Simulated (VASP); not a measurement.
# LaBi (Fm-3m) in VASP: single point with PBEsol

Aim: the single point of LaBi with PBEsol.

Program: VASP 6.6.1. These are calculated values, not measurements. Logs are shortened: lines on timing, memory, paths and dates and some standing lists are left out, and cuts for length are marked.

## Step 1: The cell of the first run

The structure is cubic, space group Fm-3m (No. 225). Conventional cell: a = 6.565 Å, b = 6.565 Å, c = 6.565 Å, α = 90.00°, β = 90.00°, γ = 90.00°. Within 4.3 Å of La (site symmetry m-3m) lie 6 Bi at 3.28 Å. Bi (site symmetry m-3m) has 6 La at 3.28 Å within 4.3 Å.

## Step 2: Single point, PBEsol

INCAR reads:

```
  PREC = Accurate
  ENCUT = 520
  EDIFF = 1E-7
  ISMEAR = 1
  SIGMA = 0.05
  LREAL = False
  LASPH = True
  NELM = 80
  ALGO = Normal
  ISIF = 2
  LWAVE = False
  LCHARG = True
  GGA = PS
  LELF = True
  LVHAR = True
  NBANDS = 20
```

KPOINTS reads:

```
regular mesh
0
Gamma
  6 6 6
```

POSCAR reads:

```
LaBi
1.0
    0.0000000000      3.2825000000      3.2825000000
    3.2825000000      0.0000000000      3.2825000000
    3.2825000000      3.2825000000      0.0000000000
La Bi
1 1
Direct
    0.0000000000      0.0000000000      0.0000000000
    0.5000000000      0.5000000000      0.5000000000
```

Potentials or basis: VASP PAW PBE potentials, release 64 (La, Bi_d).

Run with:

```console
> cat potpaw_PBE.64/La/POTCAR potpaw_PBE.64/Bi_d/POTCAR > POTCAR
> mpirun -np 1 vasp_std > vasp.out
```

OUTCAR:

```text
PREC = Accurate
   ENCUT = 520
   EDIFF = 1E-7
   ISMEAR = 1
   LREAL = False
   LASPH = True
   NELM = 80
   ISIF = 2
   GGA = PS

 ion  position               nearest neighbor table
   1  0.000  0.000  0.000-   2 3.28   2 3.28   2 3.28   2 3.28   2 3.28   2 3.28
   2  0.500  0.500  0.500-   1 3.28   1 3.28   1 3.28   1 3.28   1 3.28   1 3.28

  LATTYP: Found a face centered cubic cell.
 ALAT       =     6.5650000000

  Lattice vectors:

 A1 = (   0.0000000000,   3.2825000000,   3.2825000000)
 A2 = (   3.2825000000,   0.0000000000,   3.2825000000)
 A3 = (   3.2825000000,   3.2825000000,   0.0000000000)

Analysis of symmetry for initial positions (statically):
=====================================================================
 Subroutine PRICEL returns:
 Original cell was already a primitive cell.

 Routine SETGRP: Setting up the symmetry group for a
 face centered cubic supercell.

 Subroutine GETGRP returns: Found 48 space group operations
 (whereof 48 operations were pure point group operations)
 out of a pool of 48 trial point group operations.

The static configuration has the point symmetry O_h .

Analysis of symmetry for dynamics (positions and initial velocities):
=====================================================================
 Subroutine PRICEL returns:
 Original cell was already a primitive cell.

 Routine SETGRP: Setting up the symmetry group for a
 face centered cubic supercell.

 Subroutine GETGRP returns: Found 48 space group operations
 (whereof 48 operations were pure point group operations)
 out of a pool of 48 trial point group operations.

The dynamic configuration has the point symmetry O_h .

 Subroutine INISYM returns: Found 48 space group operations
 (whereof 48 operations are pure point group operations),
 and found     1 'primitive' translations

----------------------------------------------------------------------------------------

                                     Primitive cell

  volume of cell :      70.7366

  direct lattice vectors                    reciprocal lattice vectors
     0.000000000  3.282500000  3.282500000    -0.152322925  0.152322925  0.152322925
     3.282500000  0.000000000  3.282500000     0.152322925 -0.152322925  0.152322925
     3.282500000  3.282500000  0.000000000     0.152322925  0.152322925 -0.152322925

  length of vectors
     4.642156018  4.642156018  4.642156018     0.263831045  0.263831045  0.263831045

  position of ions in fractional coordinates (direct lattice)
     0.000000000  0.000000000  0.000000000
     0.500000000  0.500000000  0.500000000

  ion indices of the primitive-cell ions
   primitive index   ion index
                 1           1
                 2           2

----------------------------------------------------------------------------------------

 KPOINTS: regular mesh

Automatic generation of k-mesh.
 Grid dimensions read from file:
 generate k-points for:    6    6    6

 Generating k-lattice:

  Cartesian coordinates                     Fractional coordinates (reciprocal lattice)
    -0.025387154  0.025387154  0.025387154     0.166666667  0.000000000  0.000000000
     0.025387154 -0.025387154  0.025387154     0.000000000  0.166666667  0.000000000
     0.025387154  0.025387154 -0.025387154     0.000000000  0.000000000  0.166666667

  Length of vectors
     0.043971841  0.043971841  0.043971841

  Shift w.r.t. Gamma in fractional coordinates (k-lattice)
     0.000000000  0.000000000  0.000000000

 Subroutine IBZKPT returns following result:
 ===========================================

 Found     16 irreducible k-points:

 Following reciprocal coordinates:
            Coordinates               Weight
  0.000000  0.000000  0.000000      1.000000
  0.166667  0.000000  0.000000      8.000000
  0.333333  0.000000  0.000000      8.000000
  0.500000  0.000000  0.000000      4.000000
  0.166667  0.166667  0.000000      6.000000
  0.333333  0.166667  0.000000     24.000000
[... 8 lines left out ...]
 -0.333333  0.333333  0.166667     24.000000
 -0.333333  0.500000  0.166667     12.000000
   k-points           NKPTS =     16   k-points in BZ     NKDIM =     16   number of bands    NBANDS=     20
   number of dos      NEDOS =    301   number of ions     NIONS =      2
   total plane-waves  NPLWV =  46656
   dimension x,y,z NGX =    36 NGY =   36 NGZ =   36
   dimension x,y,z NGXF=    72 NGYF=   72 NGZF=   72
   ions per type =               1   1
   NGX,Y,Z   is equivalent  to a cutoff of  12.89, 12.89, 12.89 a.u.
   NGXF,Y,Z  is equivalent  to a cutoff of  25.78, 25.78, 25.78 a.u.
 SYSTEM =  unknown system
   PREC   = accura    normal or accurate (medium, high low for compatibility)
   ISTART =      0    job   : 0-new  1-cont  2-samecut
   ICHARG =      2    charge: 1-file 2-atom 10-const
   ISPIN  =      1    spin polarized calculation?
   LNONCOLLINEAR =      F non collinear calculations
   LSORBIT =      F    spin-orbit coupling
   LASPH  =      T    aspherical Exc in radial PAW
   ENCUT  =  520.0 eV  38.22 Ry    6.18 a.u.   8.63  8.63  8.63*2*pi/ulx,y,z
   NELM   =     80;   NELMIN=  2; NELMDL= -5     # of ELM steps
   EDIFF  = 0.1E-06   stopping-criterion for ELM
   LREAL  =      F    real-space projection
   EDIFFG = 0.1E-05   stopping-criterion for IOM
   NSW    =      0    number of steps for IOM
   IBRION =     -1    ionic relax: 0-MD 1-quasi-New 2-CG
   NFREE  =      0    steps in history (QN), initial steepest desc. (CG)
   ISIF   =      2    stress and relaxation
   ISYM   =      2    0-nonsym 1-usesym 2-fastsym
   POTIM  = 0.5000    time-step for ionic-motion
   TEBEG  =    0.0;   TEEND  =   0.0 temperature during run
   PSTRESS=    0.0 pullay stress
   NELECT =      26.0000    total number of electrons
   NUPDOWN=      -1.0000    fix difference up-down
   EMIN   =  10.00;   EMAX   =-10.00  energy-range for DOS
   EFERMI =   0.00;   METHOD = LEGACY
   ISMEAR =     1;   SIGMA  =   0.05  broadening in eV -4-tet -1-fermi 0-gaus
   EFERMI_NEDOS =   21; number of points for ismear=-14 and -15
   IALGO  =     38    algorithm
   IMIX   =      4    mixing-type and parameters
     AMIX     =   0.40;   BMIX     =  1.00
     AMIX_MAG =   1.60;   BMIX_MAG =  1.00
  volume/ion in A,a.u.               =      35.37       238.68
  Fermi-wavevector in a.u.,A,eV,Ry     =   1.172694  2.216070 18.710871  1.375210
  Thomas-Fermi vector in A             =   2.309118
   LORBIT       =      0    0 simple, 1 ext, 2 COOP (PROOUT), +10 PAW based schemes
   GGA     = PS    functional components
   LHFCALC =     F    Hartree Fock is set to
   AEXX    =    0.0000 exact exchange contribution
   IVDW    =     0    specifies the selected vdW correction
   LEPSILON=     F    determine dielectric tensor
   LRPA    =     F    only Hartree local field effects (RPA)
 non-spin polarized calculation
 Methfessel and Paxton  Order N= 1 SIGMA  =   0.05
  energy-cutoff  :      520.00
  volume of cell :       70.74
 maximum number of plane-waves:      1932
 NGX is ok and might be reduce to    36
   NGX = 17   NGY = 17   NGZ = 17

 number of electron      25.9999996 magnetization

 Free energy of the ion-electron system (eV)
  ---------------------------------------------------
  ext. energy  EPLUGINS =         0.00000000
  ---------------------------------------------------
  free energy    TOTEN  =       -11.77046782 eV

  energy without entropy =      -11.77070396  energy(sigma->0) =      -11.77054653

 E-fermi :   6.6809     XC(G=0):  -9.7212

 val. band max:        6.6378228254   @ k =   0.1667   0.1667   0.0000
 cond. band min:       6.7797885910   @ k =   0.3333   0.3333   0.0000
 fundamental gap:      0.1419657656
 Fermi energy:         6.6809082049

 k-point     1 :       0.0000    0.0000    0.0000
  band No.  band energies     occupation
      1     -25.8781      2.00000
      2     -14.8020      2.00000
      3     -14.8020      2.00000
      4     -14.7491      2.00000
      5     -14.7491      2.00000
      6     -14.7491      2.00000
[... 12 lines left out ...]
     19       8.8294      0.00000
     20       9.0459      0.00000

 k-point     2 :       0.1667    0.0000    0.0000
  band No.  band energies     occupation
      1     -25.8740      2.00000
      2     -14.8068      2.00000
      3     -14.8068      2.00000
      4     -14.7490      2.00000
      5     -14.7476      2.00000
      6     -14.7476      2.00000
[... 12 lines left out ...]
     19       8.9295      0.00000
     20       9.0499      0.00000

 k-point     3 :       0.3333    0.0000    0.0000
  band No.  band energies     occupation
      1     -25.8656      2.00000
      2     -14.8167      2.00000
      3     -14.8167      2.00000
      4     -14.7490      2.00000
      5     -14.7443      2.00000
      6     -14.7443      2.00000
[... 12 lines left out ...]
     19       8.9922      0.00000
     20       9.0550      0.00000

 k-point     4 :       0.5000    0.0000    0.0000
  band No.  band energies     occupation
      1     -25.8614      2.00000
      2     -14.8218      2.00000
      3     -14.8218      2.00000
      4     -14.7490      2.00000
      5     -14.7426      2.00000
      6     -14.7426      2.00000
[... 12 lines left out ...]
     19       9.0196      0.00000
     20       9.0580      0.00000

 k-point     5 :       0.1667    0.1667    0.0000
  band No.  band energies     occupation
      1     -25.8728      2.00000
      2     -14.8117      2.00000
      3     -14.8006      2.00000
      4     -14.7501      2.00000
      5     -14.7465      2.00000
      6     -14.7465      2.00000
[... 12 lines left out ...]
     19       8.8987      0.00000
     20       9.1067      0.00000
[... 169 lines left out ...]
      6     -14.7372      2.00000
[... 12 lines left out ...]
     19       9.0071      0.00000
     20       9.4058      0.00000

 k-point    14 :       0.5000    0.3333    0.1667
  band No.  band energies     occupation
      1     -25.8614      2.00000
      2     -14.8137      2.00000
      3     -14.8018      2.00000
      4     -14.7490      2.00000
      5     -14.7428      2.00000
      6     -14.7406      2.00000
[... 12 lines left out ...]
     19       8.9985      0.00000
     20       9.0559      0.00000

 k-point    15 :      -0.3333    0.3333    0.1667
  band No.  band energies     occupation
      1     -25.8591      2.00000
      2     -14.8145      2.00000
      3     -14.7988      2.00000
      4     -14.7463      2.00000
      5     -14.7448      2.00000
      6     -14.7389      2.00000
[... 12 lines left out ...]
     19       9.0083      0.00000
     20       9.0293      0.00000

 k-point    16 :      -0.3333    0.5000    0.1667
  band No.  band energies     occupation
      1     -25.8585      2.00000
      2     -14.8080      2.00000
      3     -14.7906      2.00000
      4     -14.7496      2.00000
      5     -14.7416      2.00000
      6     -14.7372      2.00000
[... 12 lines left out ...]
     19       9.0071      0.00000
     20       9.0656      0.00000

------------------------ aborting loop because EDIFF is reached ----------------------------------------

  FORCE on cell =-STRESS in cart. coord.  units (eV):
  Direction    XX          YY          ZZ          XY          YZ          ZX
  --------------------------------------------------------------------------------------
  -------------------------------------------------------------------------------------
  Total       -0.0788969     -0.0788969     -0.0788969      0.0000000      0.0000000     -0.0000000
  in kB       -1.7870066     -1.7870066     -1.7870066      0.0000000      0.0000000     -0.0000000
  external PRESSURE =      -1.7870066 kB  Pullay stress =       0.0000000 kB

 VOLUME and BASIS-vectors are now :
 -----------------------------------------------------------------------------
  energy-cutoff  :      520.00
  volume of cell :       70.74
      direct lattice vectors                 reciprocal lattice vectors
     0.000000000  3.282500000  3.282500000    -0.152322925  0.152322925  0.152322925
     3.282500000  0.000000000  3.282500000     0.152322925 -0.152322925  0.152322925
     3.282500000  3.282500000  0.000000000     0.152322925  0.152322925 -0.152322925

 POSITION                                       TOTAL-FORCE (eV/Angst)
 -----------------------------------------------------------------------------------
      0.00000      0.00000      0.00000        -0.000000     -0.000000     -0.000000
      3.28250      3.28250      3.28250         0.000000      0.000000      0.000000
 -----------------------------------------------------------------------------------
    total drift:                                0.000000      0.000000      0.000000

  FREE ENERGIE OF THE ION-ELECTRON SYSTEM (eV)
  ---------------------------------------------------
  free  energy   TOTEN  =       -11.7704678182 eV

  energy  without entropy=      -11.7707039567  energy(sigma->0) =      -11.77054653
```

Run time: 48 s. Hardware: 1 thread of AMD EPYC 7R43 (Zen 3), shared host; peak memory 0.19 GiB.

What came out:

| Quantity | Value |
| --- | --- |
| Free energy | -11.7705 eV |
| Pressure | -0.2 GPa |
| Band gap on the k mesh | zero (bands 13 and 14 overlap by 0.55 eV) |

Caveat: the PAW data sets were made with another functional, which shifts forces and pressure a little; spin-orbit coupling is left out, which moves the levels of the heavy elements.

The gap in the log of VASP goes by the Fermi energy; the results here count the filled bands.